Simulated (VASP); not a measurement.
# Zr2AlC: the relaxed cell at several levels, part 3 of 3

How much does the cell of Zr2AlC depend on the functional? The start is a computed cell from the Materials Project.

VASP 6.6.1, plane waves and PAW; the level of theory is named at each step.

Still holding for the runs below: The k-mesh is coarse for a metal.

So far. Step 4 (Relaxation with r2SCAN): It ends at 17.38 Å³/atom, -0.1 % from the start, with 0.06 GPa left. The conventional cell has a = 3.320 and c = 14.564 Å. Step 5 (Relaxation with r2SCAN + rVV10): It ends at 17.29 Å³/atom, -0.6 % from the start, with 0.00 GPa left. The conventional cell has a = 3.314 and c = 14.545 Å. Against plain r2SCAN, the dispersion term moves a by -0.2 % and c by -0.1 %.

## (6) Relaxation with vdW-DF-cx

This step: vdW-DF-cx; plane waves and PAW (Zr_sv, Al, C) (VASP 6.6.1).

vdW-DF-cx takes its exchange from the same plasmon model as its correlation.

File INCAR:

```
SYSTEM = Zr2AlC
PREC = Accurate
ENCUT = 560
EDIFF = 1E-06
NELM = 100
ISMEAR = -1
SIGMA = 0.05
LREAL = .FALSE.
ALGO = Normal
GGA = CX
AGGAC = 0
LUSE_VDW = .TRUE.
LASPH = .TRUE.
NBANDS = 39
LORBIT = 11
LWAVE = .FALSE.
LCHARG = .FALSE.
KPAR = 8
IBRION = 2
NSW = 60
ISIF = 3
EDIFFG = -0.01
```

File POSCAR:

```
Zr2AlC
1.0
    3.3194038020      0.0000000000      0.0000000000
   -1.6597019010      2.8746880180      0.0000000000
    0.0000000000      0.0000000000     14.5819578300
Zr Al C
4 2 2
Direct
    0.3333333300      0.6666666700      0.0867560100
    0.6666666700      0.3333333300      0.5867560100
    0.6666666700      0.3333333300      0.9132439900
    0.3333333300      0.6666666700      0.4132439900
    0.3333333300      0.6666666700      0.7500000000
    0.6666666700      0.3333333300      0.2500000000
    0.0000000000      0.0000000000      0.0000000000
    0.0000000000      0.0000000000      0.5000000000
```

File KPOINTS:

```
Automatic mesh
0
Gamma
8 8 2
0 0 0
```

Potentials, in the order of the species: Zr_sv, Al and C (PBE family, release 64).

Started as:

```console
> mpirun -np 8 vasp_std
```

Log:

```text
[banner, memory and clock lines left out]
running    8 mpi-ranks, on    1 nodes
[...]
[... a notice as in an earlier step ...]

 [... a notice as in an earlier step ...]

 [... a notice as in an earlier step ...]

 LDA part: xc-table for (Slater+PW92), standard interpolation
 POSCAR, INCAR and KPOINTS ok, starting setup
[...]
entering main loop
       N       E                     dE             d eps       ncg     rms          rms(c)
DAV:   1     0.595115906423E+03    0.59512E+03   -0.32788E+04  1560   0.162E+03
DAV:   2    -0.690625947504E+01   -0.60202E+03   -0.58491E+03  1836   0.437E+02
DAV:   3    -0.580986918815E+02   -0.51192E+02   -0.50345E+02  2480   0.103E+02
DAV:   4    -0.617263037778E+02   -0.36276E+01   -0.36201E+01  2352   0.246E+01
[...]
DAV:  12    -0.521992872596E+02    0.18422E-04   -0.11784E-04  2106   0.655E-02    0.168E-02
DAV:  13    -0.521992879075E+02   -0.64790E-06   -0.19056E-05  1976   0.291E-02    0.759E-03
DAV:  14    -0.521992874928E+02    0.41470E-06   -0.12909E-06  1208   0.829E-03
   1 F= -.52199287E+02 E0= -.52180830E+02  d E =-.521993E+02
[... from here on, the cycles between the ionic steps are left out ...]
   2 F= -.52181937E+02 E0= -.52163587E+02  d E =0.173505E-01
   3 F= -.52213126E+02 E0= -.52194708E+02  d E =-.138389E-01
   4 F= -.52213122E+02 E0= -.52194705E+02  d E =-.138347E-01
   5 F= -.52213687E+02 E0= -.52195173E+02  d E =-.564360E-03
 trial-energy change:   -0.000564  1 .order   -0.000576   -0.001219    0.000068
 step:   0.8331(harm=  0.8355)  dis= 0.00250  next Energy=   -52.213688 (dE=-0.566E-03)
 reached required accuracy - stopping structural energy minimisation
```

The job ended after 16 min (8 MPI ranks of AMD EPYC 7R43, shared host; peak memory 6.6 GiB; 2.1 h of CPU time).

Parts of OUTCAR (step 6):

```text
  Total        0.0500418      0.0500418     -0.0229712      0.0000000      0.0000000      0.0000000
  in kB        0.5850808      0.5850808     -0.2685755      0.0000000      0.0000000      0.0000000
  external PRESSURE =       0.3005287 kB  Pullay stress =       0.0000000 kB

 POSITION                                       TOTAL-FORCE (eV/Angst)
 -----------------------------------------------------------------------------------
     -0.00000      1.90515      1.26114        -0.000000      0.000000      0.005661
      1.64991      0.95258      8.52697         0.000000     -0.000000      0.005661
      1.64991      0.95258     13.27053         0.000000     -0.000000     -0.005661
     -0.00000      1.90515      6.00470        -0.000000      0.000000     -0.005661
     -0.00000      1.90515     10.89875         0.000000      0.000000      0.000000
      1.64991      0.95258      3.63292         0.000000      0.000000      0.000000
      0.00000      0.00000      0.00000         0.000000      0.000000      0.000000
      0.00000     -0.00000      7.26584         0.000000      0.000000      0.000000
 -----------------------------------------------------------------------------------
    total drift:                               -0.000022      0.000013     -0.000000

  FREE ENERGIE OF THE ION-ELECTRON SYSTEM (eV)
  ---------------------------------------------------
  free  energy   TOTEN  =       -52.2136865492 eV

  energy  without entropy=      -52.1766591362  energy(sigma->0) =      -52.19517284

[... 2 parts as in an earlier step ...]

[... 2 further parts left out ...]
[key lines of the parts left out:]
E-fermi :   8.0155
```

It ends at 17.13 Å³/atom, -1.5 % from the start, with 0.03 GPa left. The conventional cell has a = 3.300 and c = 14.532 Å.

## (7) Relaxation with optB88-vdW

This step: optB88-vdW; plane waves and PAW (Zr_sv, Al, C) (VASP 6.6.1).

optB88-vdW pairs nonlocal correlation with a B88-type exchange refitted to the binding of molecular dimers.

Edit INCAR of step 6 so:

```diff
@@ -9,5 +9,7 @@
 ALGO = Normal
-GGA = CX
+GGA = BO
 AGGAC = 0
 LUSE_VDW = .TRUE.
+PARAM1 = 0.1833333333
+PARAM2 = 0.22
 LASPH = .TRUE.
```

POSCAR is that of step 6.

KPOINTS is that of step 6.

Started as:

```console
> mpirun -np 8 vasp_std
```

Log:

```text
[... set-up lines as in an earlier step ...]
 entering main loop
       N       E                     dE             d eps       ncg     rms          rms(c)
DAV:   1     0.600015019159E+03    0.60002E+03   -0.32858E+04  1560   0.162E+03
DAV:   2    -0.428090671310E+01   -0.60430E+03   -0.58770E+03  1829   0.438E+02
DAV:   3    -0.561360111242E+02   -0.51855E+02   -0.51029E+02  2488   0.103E+02
DAV:   4    -0.597691484793E+02   -0.36331E+01   -0.36248E+01  2368   0.247E+01
[...]
DAV:  12    -0.493893870951E+02    0.21458E-04   -0.13922E-04  2042   0.733E-02    0.242E-02
DAV:  13    -0.493893891047E+02   -0.20096E-05   -0.14950E-05  1953   0.234E-02    0.888E-03
DAV:  14    -0.493893882086E+02    0.89609E-06   -0.27312E-06  1433   0.107E-02
   1 F= -.49389388E+02 E0= -.49370989E+02  d E =-.493894E+02
[... from here on, the cycles between the ionic steps are left out ...]
   2 F= -.49389700E+02 E0= -.49371348E+02  d E =-.311998E-03
   3 F= -.49391224E+02 E0= -.49372846E+02  d E =-.183591E-02
   4 F= -.49391905E+02 E0= -.49373579E+02  d E =-.680803E-03
   5 F= -.49391915E+02 E0= -.49373595E+02  d E =-.690897E-03
   6 F= -.49391914E+02 E0= -.49373597E+02  d E =-.689811E-03
   7 F= -.49391990E+02 E0= -.49373665E+02  d E =-.756050E-04
 trial-energy change:   -0.000076  1 .order   -0.000086   -0.000138   -0.000034
 step:   1.2395(harm=  1.2395)  dis= 0.00171  next Energy=   -49.392005 (dE=-0.913E-04)
 reached required accuracy - stopping structural energy minimisation
```

Run time: 19 min. Hardware: 8 MPI ranks; peak memory 6.6 GiB; 2.6 h of CPU time.

OUTCAR, selected parts (step 7):

```text
  Total       -0.0415590     -0.0415590     -0.0010091     -0.0000000      0.0000000     -0.0000000
  in kB       -0.4773287     -0.4773287     -0.0115905     -0.0000000      0.0000000     -0.0000000
  external PRESSURE =      -0.3220826 kB  Pullay stress =       0.0000000 kB

 POSITION                                       TOTAL-FORCE (eV/Angst)
 -----------------------------------------------------------------------------------
     -0.00000      1.92166      1.26652        -0.000000      0.000000      0.003526
      1.66420      0.96083      8.53636         0.000000     -0.000000      0.003526
      1.66420      0.96083     13.27314         0.000000      0.000000     -0.003526
     -0.00000      1.92166      6.00331        -0.000000      0.000000     -0.003526
     -0.00000      1.92166     10.90475         0.000000      0.000000      0.000000
      1.66420      0.96083      3.63492         0.000000      0.000000      0.000000
      0.00000     -0.00000      0.00000         0.000000      0.000000      0.000000
      0.00000      0.00000      7.26983         0.000000      0.000000      0.000000
 -----------------------------------------------------------------------------------
    total drift:                               -0.000022      0.000013     -0.000000

  FREE ENERGIE OF THE ION-ELECTRON SYSTEM (eV)
  ---------------------------------------------------
  free  energy   TOTEN  =       -49.3919895396 eV

  energy  without entropy=      -49.3553398715  energy(sigma->0) =      -49.37366471

[... 2 parts as in an earlier step ...]

[... 2 further parts left out ...]
[key lines of the parts left out:]
E-fermi :   7.8487
```

It ends at 17.44 Å³/atom, +0.3 % from the start, with -0.03 GPa left. The conventional cell has a = 3.328 and c = 14.540 Å.

## (8) Relaxation with PBEsol + D3(BJ)

This step: PBEsol with D3(BJ); plane waves and PAW (Zr_sv, Al, C) (VASP 6.6.1).

A dispersion term adds the long-range attraction that semilocal functionals lack. D3 with Becke-Johnson damping keeps a finite attraction at short range.

Edit INCAR of step 7 so:

```diff
@@ -9,9 +9,6 @@
 ALGO = Normal
-GGA = BO
-AGGAC = 0
-LUSE_VDW = .TRUE.
-PARAM1 = 0.1833333333
-PARAM2 = 0.22
+GGA = PS
+IVDW = 12
+NBANDS = 39
 LASPH = .TRUE.
-NBANDS = 39
 LORBIT = 11
```

POSCAR is that of step 7.

KPOINTS is that of step 7.

Started as:

```console
> mpirun -np 8 vasp_std
```

Log:

```text
[... set-up lines as in an earlier step ...]
 entering main loop
       N       E                     dE             d eps       ncg     rms          rms(c)
[... 14 cycles as in an earlier step ...]
   1 F= -.72549294E+02 E0= -.72530794E+02  d E =-.725493E+02
[... from here on, the cycles between the ionic steps are left out ...]
   2 F= -.72348142E+02 E0= -.72328837E+02  d E =0.201152E+00
   3 F= -.72692620E+02 E0= -.72674170E+02  d E =-.143326E+00
   4 F= -.72692672E+02 E0= -.72674222E+02  d E =-.143378E+00
   5 F= -.72701555E+02 E0= -.72682548E+02  d E =-.888269E-02
   6 F= -.72701559E+02 E0= -.72682539E+02  d E =-.888684E-02
   7 F= -.72702167E+02 E0= -.72683095E+02  d E =-.608647E-03
   8 F= -.72702251E+02 E0= -.72683148E+02  d E =-.691956E-03
[...]
reached required accuracy - stopping structural energy minimisation
```

The job ended after 5.4 min (8 MPI ranks; peak memory 3.1 GiB).

Parts of OUTCAR (step 8):

```text
 Edisp (eV)   -3.31906

 Edisp (eV)   -3.32032

  Total       0.01009     0.01009     0.04610    -0.00000     0.00000     0.00000
  in kB       0.12233     0.12233     0.55875    -0.00000     0.00000     0.00000
  external pressure =        0.27 kB  Pullay stress =        0.00 kB

 POSITION                                       TOTAL-FORCE (eV/Angst)
 -----------------------------------------------------------------------------------
     -0.00000      1.88309      1.25551        -0.000000     -0.000000      0.000934
      1.63080      0.94154      8.43032         0.000000     -0.000000      0.000934
      1.63080      0.94154     13.09412         0.000000     -0.000000     -0.000934
     -0.00000      1.88309      5.91930         0.000000      0.000000     -0.000934
     -0.00000      1.88309     10.76222        -0.000000      0.000000      0.000000
      1.63080      0.94154      3.58741        -0.000000     -0.000000      0.000000
      0.00000      0.00000      0.00000        -0.000000     -0.000000      0.000000
      0.00000      0.00000      7.17481        -0.000000     -0.000000      0.000000
 -----------------------------------------------------------------------------------
    total drift:                               -0.000022      0.000013     -0.000000

  FREE ENERGIE OF THE ION-ELECTRON SYSTEM (eV)
  ---------------------------------------------------
  free  energy   TOTEN  =       -72.7022506084 eV

  energy  without entropy=      -72.6640445532  energy(sigma->0) =      -72.68314758

[... 2 parts as in an earlier step ...]

[... 2 further parts left out ...]
[key lines of the parts left out:]
E-fermi :   8.3216
```

Dispersion corrections of this kind ignore metallic screening and tend to overbind metals.

It ends at 16.53 Å³/atom, -5.0 % from the start, with 0.03 GPa left. The conventional cell has a = 3.262 and c = 14.350 Å. Against plain PBEsol, the dispersion term moves a by -0.9 % and c by -1.1 %.

## (9) Relaxation with BLYP + D3(BJ)

This step: BLYP with D3(BJ); plane waves and PAW (Zr_sv, Al, C) (VASP 6.6.1).

BLYP comes from molecular chemistry and underbinds dense solids.

Edit INCAR of step 8 so:

```diff
@@ -9,4 +9,12 @@
 ALGO = Normal
-GGA = PS
+GGA = B5
+ALDAX = 1
+AGGAX = 1
+AGGAC = 1
+ALDAC = 0
 IVDW = 12
+VDW_S6 = 1
+VDW_S8 = 2.6996
+VDW_A1 = 0.4298
+VDW_A2 = 4.2359
 NBANDS = 39
```

POSCAR is that of step 8.

KPOINTS is that of step 8.

Started as:

```console
> mpirun -np 8 vasp_std
```

Log:

```text
[banner, memory and clock lines left out]
running    8 mpi-ranks, on    1 nodes
[...]
[... a notice as in an earlier step ...]

 [... a notice as in an earlier step ...]

 LDA part: xc-table for (Slater(with rela. corr.)+VWN5), standard interpolation
 POSCAR, INCAR and KPOINTS ok, starting setup
[...]
entering main loop
       N       E                     dE             d eps       ncg     rms          rms(c)
DAV:   1     0.591614271258E+03    0.59161E+03   -0.32867E+04  1560   0.162E+03
DAV:   2    -0.132491244248E+02   -0.60486E+03   -0.58828E+03  1837   0.439E+02
DAV:   3    -0.649061011122E+02   -0.51657E+02   -0.50827E+02  2496   0.103E+02
DAV:   4    -0.684797824211E+02   -0.35737E+01   -0.35651E+01  2368   0.245E+01
[...]
DAV:  12    -0.573912628306E+02    0.19152E-04   -0.11897E-04  2010   0.693E-02    0.268E-02
DAV:  13    -0.573912635585E+02   -0.72791E-06   -0.10604E-05  1936   0.180E-02    0.835E-03
DAV:  14    -0.573912630356E+02    0.52291E-06   -0.22362E-06  1330   0.969E-03
   1 F= -.64790435E+02 E0= -.64771963E+02  d E =-.647904E+02
[... from here on, the cycles between the ionic steps are left out ...]
   2 F= -.64810394E+02 E0= -.64791778E+02  d E =-.199590E-01
   3 F= -.64842261E+02 E0= -.64823783E+02  d E =-.518258E-01
   4 F= -.64867229E+02 E0= -.64848701E+02  d E =-.249684E-01
   5 F= -.64867513E+02 E0= -.64848920E+02  d E =-.252519E-01
   6 F= -.64869008E+02 E0= -.64850551E+02  d E =-.149506E-02
   7 F= -.64869010E+02 E0= -.64850557E+02  d E =-.149712E-02
   8 F= -.64868998E+02 E0= -.64850550E+02  d E =0.120188E-04
   9 F= -.64869026E+02 E0= -.64850575E+02  d E =-.154863E-04
[...]
reached required accuracy - stopping structural energy minimisation
```

Elapsed: 11 min, on 8 MPI ranks; peak memory 3.2 GiB; 86 min of CPU time.

From OUTCAR (step 9):

```text
 Edisp (eV)   -7.66812

 Edisp (eV)   -7.66332

  Total       0.00867     0.00867     0.00814     0.00000    -0.00000    -0.00000
  in kB       0.10323     0.10323     0.09691     0.00000    -0.00000    -0.00000
  external pressure =        0.10 kB  Pullay stress =        0.00 kB

 POSITION                                       TOTAL-FORCE (eV/Angst)
 -----------------------------------------------------------------------------------
     -0.00000      1.90410      1.27409         0.000000      0.000000      0.002380
      1.64899      0.95205      8.41457        -0.000000      0.000000      0.002380
      1.64899      0.95205     13.00688        -0.000000     -0.000000     -0.002380
     -0.00000      1.90410      5.86640         0.000000     -0.000000     -0.002380
     -0.00000      1.90410     10.71073        -0.000000     -0.000000      0.000000
      1.64899      0.95205      3.57024        -0.000000      0.000000      0.000000
      0.00000      0.00000      0.00000        -0.000000     -0.000000      0.000000
      0.00000      0.00000      7.14048        -0.000000     -0.000000      0.000000
 -----------------------------------------------------------------------------------
    total drift:                               -0.000022      0.000013     -0.000000

  FREE ENERGIE OF THE ION-ELECTRON SYSTEM (eV)
  ---------------------------------------------------
  free  energy   TOTEN  =       -64.8690255603 eV

  energy  without entropy=      -64.8321247883  energy(sigma->0) =      -64.85057517

[... 2 parts as in an earlier step ...]

[... 2 further parts left out ...]
[key lines of the parts left out:]
E-fermi :   8.7670
```

It ends at 16.82 Å³/atom, -3.3 % from the start, with 0.01 GPa left. The conventional cell has a = 3.298 and c = 14.281 Å.

## (10) The cells as a table

This step: relaxed cells at several levels; plane waves and PAW (VASP 6.6.1).

This step runs nothing: it gathers the runs above.

Lengths are those of the conventional cell; cost is the wall time of each run, as given at its step, times its ranks, without the set-up around it. Results by level, by row:

```csv
level,volume (Å³/atom),change from the start (%),a (Å),c (Å),cost (core minutes)
LDA,16.74,-3.7,3.274,14.43,22.1
PBEsol,17.01,-2.2,3.291,14.51,24.5
r2SCAN,17.38,-0.1,3.32,14.56,54.7
r2SCAN + rVV10,17.29,-0.6,3.314,14.54,168
vdW-DF-cx,17.13,-1.5,3.3,14.53,127
optB88-vdW,17.44,0.3,3.328,14.54,154
PBEsol + D3(BJ),16.53,-5,3.262,14.35,42.8
BLYP + D3(BJ),16.82,-3.3,3.298,14.28,86.4
```

## (11) Summary of results

| Item | Value |
| --- | --- |
| volume, LDA | 16.74 Å³/atom |
| volume, PBEsol | 17.01 Å³/atom |
| volume, r2SCAN | 17.38 Å³/atom |
| volume, r2SCAN + rVV10 | 17.29 Å³/atom |
| volume, vdW-DF-cx | 17.13 Å³/atom |
| volume, optB88-vdW | 17.44 Å³/atom |
| volume, PBEsol + D3(BJ) | 16.53 Å³/atom |
| volume, BLYP + D3(BJ) | 16.82 Å³/atom |

In words: For Zr2AlC the levels give volumes between 16.53 Å³/atom (PBEsol + D3(BJ)) and 17.44 Å³/atom (optB88-vdW), a spread of 5.5 %, while the cost of the finished runs spans a factor of 7.6. The costs hold the number of ionic steps as well as the price of the functional. Adding rVV10 to r2SCAN changes the volume by -0.5 % (a by -0.2 % and c by -0.1 %). Adding D3(BJ) to PBEsol changes the volume by -2.9 % (a by -0.9 % and c by -1.1 %). Pairwise corrections of the D and TS kind ignore the screening in a metal, so they may overbind here. Within 0.02 Å all end in space group P6_3/mmc; the runs can't lower the symmetry of the start. The k-sampling is coarse for a metal, so the Fermi level, pressures and the shape of the cell carry errors. Each is a single relaxation on the plane waves of the start cell, so larger changes of volume carry a basis-set error that was not tested here. Zero-point and thermal expansion are not included.

[Lines on the potential files, build, host, timing and source positions are cut from VASP's logs without a mark.]

[Logs are printed without paths, hosts, clocks, repeated set-up lines and the standing remarks that a program may print on its own settings, such as how far it seeks lower states.]

[Hosts, paths, dates, database ids (printed as entryN), source tags and the programs' standing remarks are cut or masked in the printed files.]

[A measured line is paired with the nearest computed mode of its activity, which favours agreement.]

[In band tables of VASP the shares of atoms and orbitals are scaled to a sum of 1 inside the atoms' spheres.]
